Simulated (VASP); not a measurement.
# CaH2O2 (CaH2O2 monolayer (from P-3m1)) in VASP: single point with PBEsol

Aim: the single point of CaH2O2 (CaH2O2 monolayer (from P-3m1)) with PBEsol.

All numbers are computed with VASP 6.6.1; they aren't measurements. Logs are shortened: lines on timing, memory, paths and dates and some standing lists are left out, and cuts for length are marked.

## Step 1: The structure

The cell holds a slab with vacuum, 5 atoms: a = 3.630 Å, b = 3.630 Å, c = 40.000 Å, α = 90.00°, β = 90.00°, γ = 120.00°.

## Step 2: Single point, PBEsol

Input file INCAR:

```
SYSTEM = CaH2O2
  ALGO = Normal
  DIPOL = 0.5 0.5 0.500
  EDIFF = 1E-7
  ENCUT = 520
  GGA = PS
  IDIPOL = 3
  ISIF = 2
  ISMEAR = 0
  LASPH = .TRUE.
  LCHARG = .TRUE.
  LDIPOL = .TRUE.
  LELF = .TRUE.
  LREAL = .FALSE.
  LVACPOTAV = .TRUE.
  LVHAR = .TRUE.
  LWAVE = .FALSE.
  NBANDS = 20
  NELM = 60
  PREC = Accurate
  SIGMA = 0.01
```

Input file KPOINTS:

```
k-points
0
G
  4 4 1
  0 0 0
```

Input file POSCAR:

```
CaH2O2
1.0
    3.6298306940      0.0000000000      0.0000000000
   -1.8149153470      3.1435255925      0.0000000000
    0.0000000000      0.0000000000     40.0000000000
Ca H O
1 2 2
Direct
    0.6666666667      0.3333333333      0.5000000000
    0.0000000000      0.0000000000      0.5524998654
    0.3333333333      0.6666666667      0.4475001346
    0.0000000000      0.0000000000      0.5283327110
    0.3333333333      0.6666666667      0.4716672890
```

Potentials or basis: VASP PAW PBE potentials, release 64 (Ca_sv, H, O).

Launch:

```bash
$ cat potpaw_PBE.64/Ca_sv/POTCAR potpaw_PBE.64/H/POTCAR potpaw_PBE.64/O/POTCAR > POTCAR
$ mpirun -np 1 vasp_std > vasp.out
```

OUTCAR:

```text
SYSTEM = CaH2O2
   EDIFF = 1E-7
   ENCUT = 520
   GGA = PS
   ISIF = 2
   ISMEAR = 0
   LASPH = .TRUE.
   LREAL = .FALSE.
   NELM = 60
   PREC = Accurate

 ion  position               nearest neighbor table
   1  0.667  0.333  0.500-   5 2.38   4 2.38   5 2.38   4 2.38   4 2.38   5 2.38
   2  0.000  0.000  0.552-   4 0.97
   3  0.333  0.667  0.448-   5 0.97
   4  0.000  0.000  0.528-   2 0.97   1 2.38   1 2.38   1 2.38
   5  0.333  0.667  0.472-   3 0.97   1 2.38   1 2.38   1 2.38

  LATTYP: Found a hexagonal cell.
 ALAT       =     3.6298306940
 C/A-ratio  =    11.0197977184

  Lattice vectors:

 A1 = (   3.6298306940,   0.0000000000,   0.0000000000)
 A2 = (  -1.8149153470,   3.1435255925,   0.0000000000)
 A3 = (   0.0000000000,   0.0000000000,  40.0000000000)

Analysis of symmetry for initial positions (statically):
=====================================================================
 Subroutine PRICEL returns:
 Original cell was already a primitive cell.

 Routine SETGRP: Setting up the symmetry group for a
 hexagonal supercell.

 Subroutine GETGRP returns: Found 12 space group operations
 (whereof  6 operations were pure point group operations)
 out of a pool of 24 trial point group operations.

The static configuration has the point symmetry C_3v.
 The point group associated with its full space group is D_3d.

Analysis of symmetry for dynamics (positions and initial velocities):
=====================================================================
 Subroutine PRICEL returns:
 Original cell was already a primitive cell.

 Routine SETGRP: Setting up the symmetry group for a
 hexagonal supercell.

 Subroutine GETGRP returns: Found 12 space group operations
 (whereof  6 operations were pure point group operations)
 out of a pool of 24 trial point group operations.

The dynamic configuration has the point symmetry C_3v.
 The point group associated with its full space group is D_3d.

 Subroutine INISYM returns: Found 12 space group operations
 (whereof  6 operations are pure point group operations),
 and found     1 'primitive' translations

----------------------------------------------------------------------------------------

                                     Primitive cell

  volume of cell :     456.4186

  direct lattice vectors                    reciprocal lattice vectors
     3.629830694  0.000000000  0.000000000     0.275494943  0.159057079  0.000000000
    -1.814915347  3.143525593  0.000000000     0.000000000  0.318114159  0.000000000
     0.000000000  0.000000000 40.000000000     0.000000000  0.000000000  0.025000000

  length of vectors
     3.629830694  3.629830694 40.000000000     0.318114159  0.318114159  0.025000000

  position of ions in fractional coordinates (direct lattice)
     0.666666667  0.333333333  0.500000000
     0.000000000  0.000000000  0.552499865
     0.333333333  0.666666667  0.447500135
     0.000000000  0.000000000  0.528332711
     0.333333333  0.666666667  0.471667289

  ion indices of the primitive-cell ions
   primitive index   ion index
                 1           1
                 2           2
                 3           3
                 4           4
                 5           5

----------------------------------------------------------------------------------------

 KPOINTS: k-points

Automatic generation of k-mesh.
 Grid dimensions read from file:
 generate k-points for:    4    4    1

 Generating k-lattice:

  Cartesian coordinates                     Fractional coordinates (reciprocal lattice)
     0.068873736  0.039764270  0.000000000     0.250000000  0.000000000  0.000000000
     0.000000000  0.079528540  0.000000000     0.000000000  0.250000000  0.000000000
     0.000000000  0.000000000  0.025000000     0.000000000  0.000000000  1.000000000

  Length of vectors
     0.079528540  0.079528540  0.025000000

  Shift w.r.t. Gamma in fractional coordinates (k-lattice)
     0.000000000  0.000000000  0.000000000

 Subroutine IBZKPT returns following result:
 ===========================================

 Found      4 irreducible k-points:

 Following reciprocal coordinates:
            Coordinates               Weight
  0.000000  0.000000  0.000000      1.000000
  0.250000  0.000000  0.000000      6.000000
  0.500000  0.000000  0.000000      3.000000
  0.250000  0.250000  0.000000      6.000000
   k-points           NKPTS =      4   k-points in BZ     NKDIM =      4   number of bands    NBANDS=     20
   number of dos      NEDOS =    301   number of ions     NIONS =      5
   total plane-waves  NPLWV = 235200
   dimension x,y,z NGX =    28 NGY =   28 NGZ =  300
   dimension x,y,z NGXF=    56 NGYF=   56 NGZF=  600
   ions per type =               1   2   2
   NGX,Y,Z   is equivalent  to a cutoff of  12.82, 12.82, 12.47 a.u.
   NGXF,Y,Z  is equivalent  to a cutoff of  25.65, 25.65, 24.94 a.u.
 SYSTEM =  CaH2O2
   PREC   = accura    normal or accurate (medium, high low for compatibility)
   ISTART =      0    job   : 0-new  1-cont  2-samecut
   ICHARG =      2    charge: 1-file 2-atom 10-const
   ISPIN  =      1    spin polarized calculation?
   LNONCOLLINEAR =      F non collinear calculations
   LSORBIT =      F    spin-orbit coupling
   LASPH  =      T    aspherical Exc in radial PAW
   ENCUT  =  520.0 eV  38.22 Ry    6.18 a.u.   6.75  6.75 74.37*2*pi/ulx,y,z
   NELM   =     60;   NELMIN=  2; NELMDL= -5     # of ELM steps
   EDIFF  = 0.1E-06   stopping-criterion for ELM
   LREAL  =      F    real-space projection
   EDIFFG = 0.1E-05   stopping-criterion for IOM
   NSW    =      0    number of steps for IOM
   IBRION =     -1    ionic relax: 0-MD 1-quasi-New 2-CG
   NFREE  =      0    steps in history (QN), initial steepest desc. (CG)
   ISIF   =      2    stress and relaxation
   ISYM   =      2    0-nonsym 1-usesym 2-fastsym
   POTIM  = 0.5000    time-step for ionic-motion
   TEBEG  =    0.0;   TEEND  =   0.0 temperature during run
   PSTRESS=    0.0 pullay stress
   NELECT =      24.0000    total number of electrons
   NUPDOWN=      -1.0000    fix difference up-down
   EMIN   =  10.00;   EMAX   =-10.00  energy-range for DOS
   EFERMI =   0.00;   METHOD = LEGACY
   ISMEAR =     0;   SIGMA  =   0.01  broadening in eV -4-tet -1-fermi 0-gaus
   EFERMI_NEDOS =   21; number of points for ismear=-14 and -15
   IALGO  =     38    algorithm
   IMIX   =      4    mixing-type and parameters
     AMIX     =   0.40;   BMIX     =  1.00
     AMIX_MAG =   1.60;   BMIX_MAG =  1.00
  volume/ion in A,a.u.               =      91.28       616.01
  Fermi-wavevector in a.u.,A,eV,Ry     =   0.613325  1.159017  5.118073  0.376168
  Thomas-Fermi vector in A             =   1.669934
   LORBIT       =      0    0 simple, 1 ext, 2 COOP (PROOUT), +10 PAW based schemes
   GGA     = PS    functional components
   LHFCALC =     F    Hartree Fock is set to
   AEXX    =    0.0000 exact exchange contribution
   IVDW    =     0    specifies the selected vdW correction
   LEPSILON=     F    determine dielectric tensor
   LRPA    =     F    only Hartree local field effects (RPA)
 non-spin polarized calculation
 Gauss-broadening in eV      SIGMA  =   0.01
  energy-cutoff  :      520.00
  volume of cell :      456.42
 maximum number of plane-waves:     12330
 NGX is ok and might be reduce to    28
   NGX = 13   NGY = 13   NGZ =149

 dipolmoment           0.000000      0.000000      0.000000 electrons x Angstroem

 number of electron      23.9999994 magnetization

 dipolmoment           0.000000      0.000000     -0.000001 electrons x Angstroem

 Free energy of the ion-electron system (eV)
  ---------------------------------------------------
  ext. energy  EPLUGINS =         0.00000000
  ---------------------------------------------------
  free energy    TOTEN  =       -28.54428283 eV

  energy without entropy =      -28.54428283  energy(sigma->0) =      -28.54428283

 E-fermi :  -4.3098     XC(G=0):  -1.3692

 val. band max:       -4.3730050092   @ k =   0.0000   0.0000   0.0000
 cond. band min:      -0.6257236714   @ k =   0.0000   0.0000   0.0000
 fundamental gap:      3.7472813378
 Fermi energy:        -4.3097903395

 k-point     1 :       0.0000    0.0000    0.0000
  band No.  band energies     occupation
      1     -41.2376      2.00000
      2     -22.8841      2.00000
      3     -22.2267      2.00000
      4     -22.2267      2.00000
      5     -21.3672      2.00000
      6     -20.6369      2.00000
[... 12 lines left out ...]
     19       1.2684      0.00000
     20       1.7514      0.00000

 k-point     2 :       0.2500    0.0000    0.0000
  band No.  band energies     occupation
      1     -41.2200      2.00000
      2     -22.7964      2.00000
      3     -22.6377      2.00000
      4     -22.2643      2.00000
      5     -20.9788      2.00000
      6     -20.7574      2.00000
[... 12 lines left out ...]
     19       2.2403      0.00000
     20       2.6231      0.00000

 k-point     3 :       0.5000    0.0000    0.0000
  band No.  band energies     occupation
      1     -41.2024      2.00000
      2     -23.0900      2.00000
      3     -22.4036      2.00000
      4     -22.3014      2.00000
      5     -21.2190      2.00000
      6     -20.5132      2.00000
[... 12 lines left out ...]
     19       4.3145      0.00000
     20       4.3617      0.00000

 k-point     4 :       0.2500    0.2500    0.0000
  band No.  band energies     occupation
      1     -41.2024      2.00000
      2     -22.9216      2.00000
      3     -22.6130      2.00000
      4     -22.3851      2.00000
      5     -20.9177      2.00000
      6     -20.6913      2.00000
[... 12 lines left out ...]
     19       3.6148      0.00000
     20       3.8807      0.00000

------------------------ aborting loop because EDIFF is reached ----------------------------------------

 vacuum level on the upper side and lower side of the slab       (xc-potential included)        -0.084        -0.084

  FORCE on cell =-STRESS in cart. coord.  units (eV):
  Direction    XX          YY          ZZ          XY          YZ          ZX
  --------------------------------------------------------------------------------------
  -------------------------------------------------------------------------------------
  Total       -0.8797542     -0.8797542     -0.0447612     -0.0000000      0.0000000      0.0000000
  in kB       -3.0882224     -3.0882224     -0.1571264     -0.0000000      0.0000000      0.0000000
  external PRESSURE =      -2.1111904 kB  Pullay stress =       0.0000000 kB

 VOLUME and BASIS-vectors are now :
 -----------------------------------------------------------------------------
  energy-cutoff  :      520.00
  volume of cell :      456.42
      direct lattice vectors                 reciprocal lattice vectors
     3.629830694  0.000000000  0.000000000     0.275494943  0.159057079  0.000000000
    -1.814915347  3.143525593  0.000000000     0.000000000  0.318114159  0.000000000
     0.000000000  0.000000000 40.000000000     0.000000000  0.000000000  0.025000000

 POSITION                                       TOTAL-FORCE (eV/Angst)
 -----------------------------------------------------------------------------------
      1.81492      1.04784     20.00000        -0.000000      0.000000     -0.000000
      0.00000      0.00000     22.09999        -0.000000     -0.000000      0.218764
     -0.00000      2.09568     17.90001         0.000000      0.000000     -0.218764
      0.00000      0.00000     21.13331         0.000000     -0.000000     -0.386081
     -0.00000      2.09568     18.86669        -0.000000      0.000000      0.386081
 -----------------------------------------------------------------------------------
    total drift:                               -0.000001      0.000000     -0.000079

  FREE ENERGIE OF THE ION-ELECTRON SYSTEM (eV)
  ---------------------------------------------------
  free  energy   TOTEN  =       -28.5442828323 eV

  energy  without entropy=      -28.5442828323  energy(sigma->0) =      -28.54428283

 vacuum level on the upper side and lower side of the slab         0.512         0.512
```

It took 3 min on 1 thread of Intel Xeon Platinum 8259CL at 2.50GHz (Skylake/Cascade Lake), shared host; peak memory 0.54 GiB.

Results:

```yaml
Free_energy: -28.5443 eV
Largest_force: 0.386 eV/Å
Band_gap_on_the_k_mesh: 3.75 eV, direct
Ionisation_potential_of_the_upper_face: 4.89 eV
```

Forces in eV/Å, atoms in the order of the input:
```
Ca   0.000  0.000  0.000
H    0.000  0.000  0.219
H    0.000  0.000 -0.219
O    0.000  0.000 -0.386
O    0.000  0.000  0.386
```

Caveat: the k mesh is coarse (spacing up to 0.50 Å⁻¹), so the values aren't converged; the PAW data sets were made with another functional, which shifts forces and pressure a little. PBEsol gaps usually lie below the measured ones, often by a third to a half.
